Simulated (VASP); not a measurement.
## A VASP study of NdAlGe (LDA + U): structure first, properties next

What structure and properties does LDA + U give NdAlGe, and how near are they to the measured ones? The steps: relaxing cell and atoms (LDA + U) and second relaxation. The start is a computed cell from the Materials Project.

Program: VASP 6.6.1. Level of theory: LDA, DFT+U (Nd f 5 eV), spin-polarised from a ferromagnetic start; plane waves and PAW (Nd, Al, Ge_d). Results are calculated unless marked as measured.

**What experiment says.**

For NdAlGe, LaPtSi-type tetragonal (Al-flux-grown crystals, slightly Al-rich, 300 K), “Spin order and dynamics in the topological rare-earth germanide semimetals” (2024, arxiv:2406.16425) gives, by powder XRD, Rietveld refinement: lattice constant a 4.2355 ± 0.0001 Å [room-temperature value; residual Al flux in the sample]; lattice constant c 14.6568 ± 0.0001 Å [room-temperature value; residual Al flux in the sample].

This is a report of a sequence of runs, with most program output left out.

## Step 1: Starting point

Before any relaxation, the start is as follows. Symmetry: I4_1md, No. 109, tetragonal system. The conventional cell has a = 4.268 Å, b = 4.268 Å, c = 14.655 Å, α = 90.00°, β = 90.00°, γ = 90.00°. Nd has 6 Al at 3.24 to 3.26 Å and 6 Ge at 3.25 to 3.26 Å nearest. Nearest to Al lie 3 Ge at 2.43 to 2.46 Å and 6 Nd at 3.24 to 3.26 Å. Nearest to Ge lie 3 Al at 2.43 to 2.46 Å and 6 Nd at 3.25 to 3.26 Å. Farther neighbours are not listed.

## Step 2: Relaxing cell and atoms (LDA + U)

The start need not lie at this functional's minimum. ISIF = 3 frees volume, shape and positions, and EDIFFG sets the threshold on forces and stress at which the search stops. LDA, the lowest rung, knows the local density alone. A Hubbard U penalises fractional filling of the localised shell, which semilocal functionals favour.

Input file INCAR:

```
SYSTEM = NdAlGe
PREC = Accurate
ENCUT = 440
EDIFF = 1E-06
NELM = 150
ISMEAR = 1
SIGMA = 0.2
LREAL = .FALSE.
ALGO = Normal
GGA = CA
NBANDS = 41
ISPIN = 2
MAGMOM = 3 3 0 0 0 0
LDAU = .TRUE.
LDAUTYPE = 2
LDAUL = 3 -1 -1
LDAUU = 5 0 0
LDAUJ = 0 0 0
LDAUPRINT = 1
LASPH = .TRUE.
LMAXMIX = 6
AMIX = 0.2
BMIX = 1E-04
AMIX_MAG = 0.8
BMIX_MAG = 1E-04
LORBIT = 11
LWAVE = .FALSE.
LCHARG = .FALSE.
KPAR = 4
IBRION = 2
NSW = 60
ISIF = 3
EDIFFG = -0.01
```

Input file POSCAR:

```
NdAlGe
1.0
   -2.1339073065      2.1339073065      7.3274510653
    2.1339073065     -2.1339073065      7.3274510653
    2.1339073065      2.1339073065     -7.3274510653
Nd Al Ge
2 2 2
Direct
    0.9185372000      0.4185372000      0.5000000000
    0.1685372100      0.1685372100      0.0000000000
    0.3345536400      0.8345536400      0.5000000000
    0.5845536400      0.5845536400      0.0000000000
    0.5005934700      0.0005934700      0.5000000000
    0.7505934700      0.7505934700      0.0000000000
```

Input file KPOINTS:

```
Automatic mesh
0
Gamma
6 6 6
0 0 0
```

PAW data sets: Nd, Al and Ge_d (PBE family, release 64).

The run is started by

```console
$ mpirun -np 4 vasp_std
```

It took 51 min on 4 MPI ranks of Intel Xeon 6975P-C (Granite Rapids), shared host; peak memory 2.3 GiB; 3.4 h of CPU time.

The magnetic state follows from one typed start and may not be the lowest. The k-mesh is coarse for a metal. DFT+U on an f shell has many metastable occupations, and no search among them was made. The PAW data sets were made with PBE, a small mismatch for LDA. The run keeps the 8 symmetry operations of its start, so it cannot find a distortion of lower symmetry.

The steps of the relaxation:

| step | energy less that of the first step (eV) | largest force (eV/Å) | pressure (GPa) | volume (Å³) |
| --- | --- | --- | --- | --- |
| 1 | 0.0000 | 0.0770 | -2.14 | 133.46 |
| 2 | -1.2456 | 0.2169 | -0.78 | 127.80 |
| 3 | -1.2456 | 0.2163 | -0.82 | 127.80 |
| 4 | -1.2434 | 0.1227 | 2.51 | 123.11 |
| 5 | -1.2593 | 0.0583 | 0.68 | 125.51 |
| 6 | -1.2730 | 0.1544 | -0.08 | 126.36 |
| 7 | -1.2730 | 0.1663 | -0.23 | 126.42 |
| 8 | -1.2759 | 0.1035 | 0.03 | 126.15 |
| 9 | -1.2768 | 0.0514 | 0.15 | 125.93 |
| 10 | -1.2768 | 0.0432 | 0.26 | 125.90 |
| 11 | -1.2769 | 0.0375 | -0.16 | 126.37 |
| 12 | -1.2771 | 0.0356 | 0.02 | 126.14 |
| 13 | -1.2771 | 0.0320 | -0.13 | 126.21 |
| 14 | -1.2771 | 0.0348 | -0.02 | 126.17 |
| 15 | -1.2771 | 0.0326 | -0.04 | 126.18 |
| 16 | -1.2772 | 0.0207 | 0.01 | 126.15 |
| 17 | -1.2773 | 0.0194 | 0.00 | 126.14 |
| 18 | -1.2773 | 0.0180 | 0.04 | 126.11 |
| 19 | -1.2773 | 0.0199 | -0.03 | 126.12 |
| 20 | -1.2773 | 0.0173 | -0.03 | 126.12 |
| 21 | -1.2773 | 0.0025 | 0.15 | 126.03 |
| 22 | -1.2773 | 0.0064 | -0.05 | 126.06 |

```
conventional cell, symmetrised  before   after  change
                         a (Å)   4.268   4.165  -2.4 %
                         b (Å)   4.268   4.165  -2.4 %
                         c (Å)  14.655  14.533  -0.8 %
              volume (Å³/atom)   22.24   21.01  -5.5 %
```

The relaxed structure:

```xyz
6
Lattice="-2.0826 2.0826 7.2665 2.0826 -2.0826 7.2665 2.0826 2.0826 -7.2665" Properties=species:S:1:pos:R:3 pbc="T T T"
Nd    0.0000    2.0826    6.0850
Nd    0.0000    0.0000    2.4518
Al    2.0826    0.0000    4.8625
Al    0.0000    0.0000    8.4958
Ge    0.0000    2.0826    0.0057
Ge    0.0000    0.0000   10.9054
```

This step gave:

* electrons: 62
* bands: 41
* irreducible k-points: 30
* symmetry operations: 8
* free energy (TOTEN): -33.76 eV
* energy at zero smearing: -33.77 eV
* Fermi energy: 6.586 eV
* pressure: -0.05065 GPa
* moment of the cell, from the last line of the log: -6.146 μB
* metallic: yes
* SCF cycles over all ionic steps: 376

Spin moment in the PAW sphere by atom:

```
atom  spin moment in the PAW sphere (μB)
 Nd1                               -2.88
 Nd2                               -2.88
 Al3                                0.01
 Al4                                0.01
 Ge5                                0.02
 Ge6                                0.02
```

It ends with a largest force of 0.006 eV/Å and a pressure of -0.05 GPa.

## Step 3: Second relaxation

The basis stayed that of the start cell while the cell moved. A rerun from the cell reached resets it; the error of the finite cutoff stays. The mesh changes with the cell too.

INCAR is that of step 2.

Input file POSCAR:

```
NdAlGe
1.0
   -2.0825638997      2.0825638997      7.2664705339
    2.0825638997     -2.0825638997      7.2664705339
    2.0825638997      2.0825638997     -7.2664705339
Nd Al Ge
2 2 2
Direct
    0.9187055038      0.4187055038      0.5000000000
    0.1687055138      0.1687055138      0.0000000000
    0.3345871237      0.8345871237      0.5000000000
    0.5845871237      0.5845871237      0.0000000000
    0.5003916825      0.0003916825      0.5000000000
    0.7503916825      0.7503916825      0.0000000000
```

Input file KPOINTS:

```
Automatic mesh
0
Gamma
7 7 7
0 0 0
```

The run is started by

```console
$ mpirun -np 4 vasp_std
```

Run time: 52 min. Hardware: 4 MPI ranks; peak memory 2.2 GiB.

The run was stopped at its time limit, by a STOPCAR file.

By then 13 ionic steps had been finished.

More ranks or a longer limit would be the way on, or going on from the last geometry.

## Step 4: What came out

```yaml
relaxed_volume: 21.01 Å³/atom
relaxed_conventional_cell_a_b_c: 4.165, 4.165, 14.533 Å
space_group_after_relaxing_within_0p02_a: I4_1md (No. 109)
```

What this shows: With LDA + U, NdAlGe relaxes to 21.01 Å³/atom in space group I4_1md. Spin-orbit coupling is left out, and with elements this heavy it would split and shift bands near the Fermi level. The k-sampling is coarse for a metal, so the Fermi level, moments, pressures and the shape of the cell carry errors. Only the typed magnetic starts were tried, so the magnetic ground state may differ and with it the other results. No search among competing phases was made, and a listed structure need not be the one stable at ambient conditions. All values are for a static lattice at zero temperature.

Calculation against experiment:

```
              quantity  measured       LDA, DFT+U
lattice constant a (Å)    4.2355   4.165 (-1.7 %)
lattice constant c (Å)   14.6568  14.533 (-0.8 %)
```

Measured values from arxiv:2406.16425 (2024).

**Verdict.** The lattice constant a is off by -1.7 %. The lattice constant c is off by -0.8 %. The magnetic state of these runs (an ordered one) need not be that of the sample, so the match is not graded. Zero-point motion and thermal expansion (measured at up to 300 K) are not in the computed lattice constants.

[Lines on the potential files, build, host, timing and source positions are cut from VASP's logs without a mark.]

[Logs are printed without paths, hosts, clocks, repeated set-up lines and the standing remarks that a program may print on its own settings, such as how far it seeks lower states.]

[Hosts, paths, dates, database ids (printed as entryN), source tags and the programs' standing remarks are cut or masked in the printed files.]

[A measured line is paired with the nearest computed mode of its activity, which favours agreement.]

[In band tables of VASP the shares of atoms and orbitals are scaled to a sum of 1 inside the atoms' spheres.]
